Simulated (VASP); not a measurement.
Here is a VASP 6.6.1 calculation.

File POSCAR:

```
SrC2
1.0
   -2.0571500000      2.0571500000      3.3830000000
    2.0571500000     -2.0571500000      3.3830000000
    2.0571500000      2.0571500000     -3.3830000000
Sr C
1 2
Direct
    0.0000000000      0.0000000000      0.0000000000
    0.5880000000      0.5880000000      0.0000000000
    0.4120000000      0.4120000000      0.0000000000
```

The input INCAR.step1:

```
SYSTEM = SrC2
ALGO     = Fast           ! electronic algorithm
EDIFF    = 1E-8           ! SCF threshold, eV
EDIFFG   = -0.002         ! ionic threshold
ENCUT    = 600            ! plane-wave cutoff, eV
GGA      = PS             ! functional
IBRION   = 2              ! ionic algorithm
ISIF     = 3              ! what is computed and relaxed
ISMEAR   = 0              ! smearing method
KPAR     = 4            
LASPH    = .True.         ! aspherical terms in the spheres
LCHARG   = .False.        ! write CHGCAR
LREAL    = .False.        ! projectors in reciprocal space
LWAVE    = .False.        ! write WAVECAR
NELM     = 100            ! most SCF steps
NSW      = 40             ! ionic steps
PREC     = Accurate       ! precision mode
SIGMA    = 0.02           ! smearing width, eV
```

Contents of INCAR.step2:

```
SYSTEM = SrC2
ALGO     = Fast           ! electronic algorithm
EDIFF    = 1E-8           ! SCF threshold, eV
ENCUT    = 600            ! plane-wave cutoff, eV
GGA      = PS             ! functional
IBRION   = 8              ! ionic algorithm
ISIF     = 2              ! what is computed and relaxed
ISMEAR   = 0              ! smearing method
KPAR     = 4            
LASPH    = .True.         ! aspherical terms in the spheres
LCHARG   = .False.        ! write CHGCAR
LEPSILON = .True.         ! dielectric tensor by DFPT
LREAL    = .False.        ! projectors in reciprocal space
LWAVE    = .False.        ! write WAVECAR
NELM     = 100            ! most SCF steps
NSW      = 1              ! ionic steps
PREC     = Accurate       ! precision mode
SIGMA    = 0.02           ! smearing width, eV
```

Contents of KPOINTS:

```
k-points
0
Gamma
  10 10 10
  0 0 0
```

Potentials or basis: VASP PAW PBE potentials, release 64 (Sr_sv, C).

The run is started by

```console
$ cat potpaw_PBE.64/Sr_sv/POTCAR potpaw_PBE.64/C/POTCAR > POTCAR
$ cp INCAR.step1 INCAR
$ mpirun -np 4 vasp_std > vasp.out
$ cp CONTCAR POSCAR
$ cp INCAR.step2 INCAR
$ mpirun -np 4 vasp_std > vasp.out
```

(1) Predict the electronic dielectric tensor (diagonal).

(2) What does it give for the Born charges (mean of the diagonal)?

(3) What does it give for the relaxed volume?

## Answers

(1) 3.46, 3.46, 4.25.

(2) Sr +2.33; C -1.16 e.

(3) 18.48 Å³/atom.

Caveat: the standard files for N, O and F lose accuracy on very short bonds; the PAW data sets were made with another functional, which shifts forces and pressure a little.

Timing: the PBEsol phonon run behind this took 11 min of wall time on 4 MPI ranks of Intel Xeon 6975P-C (Granite Rapids). The host was shared with other jobs, which can slow a run.
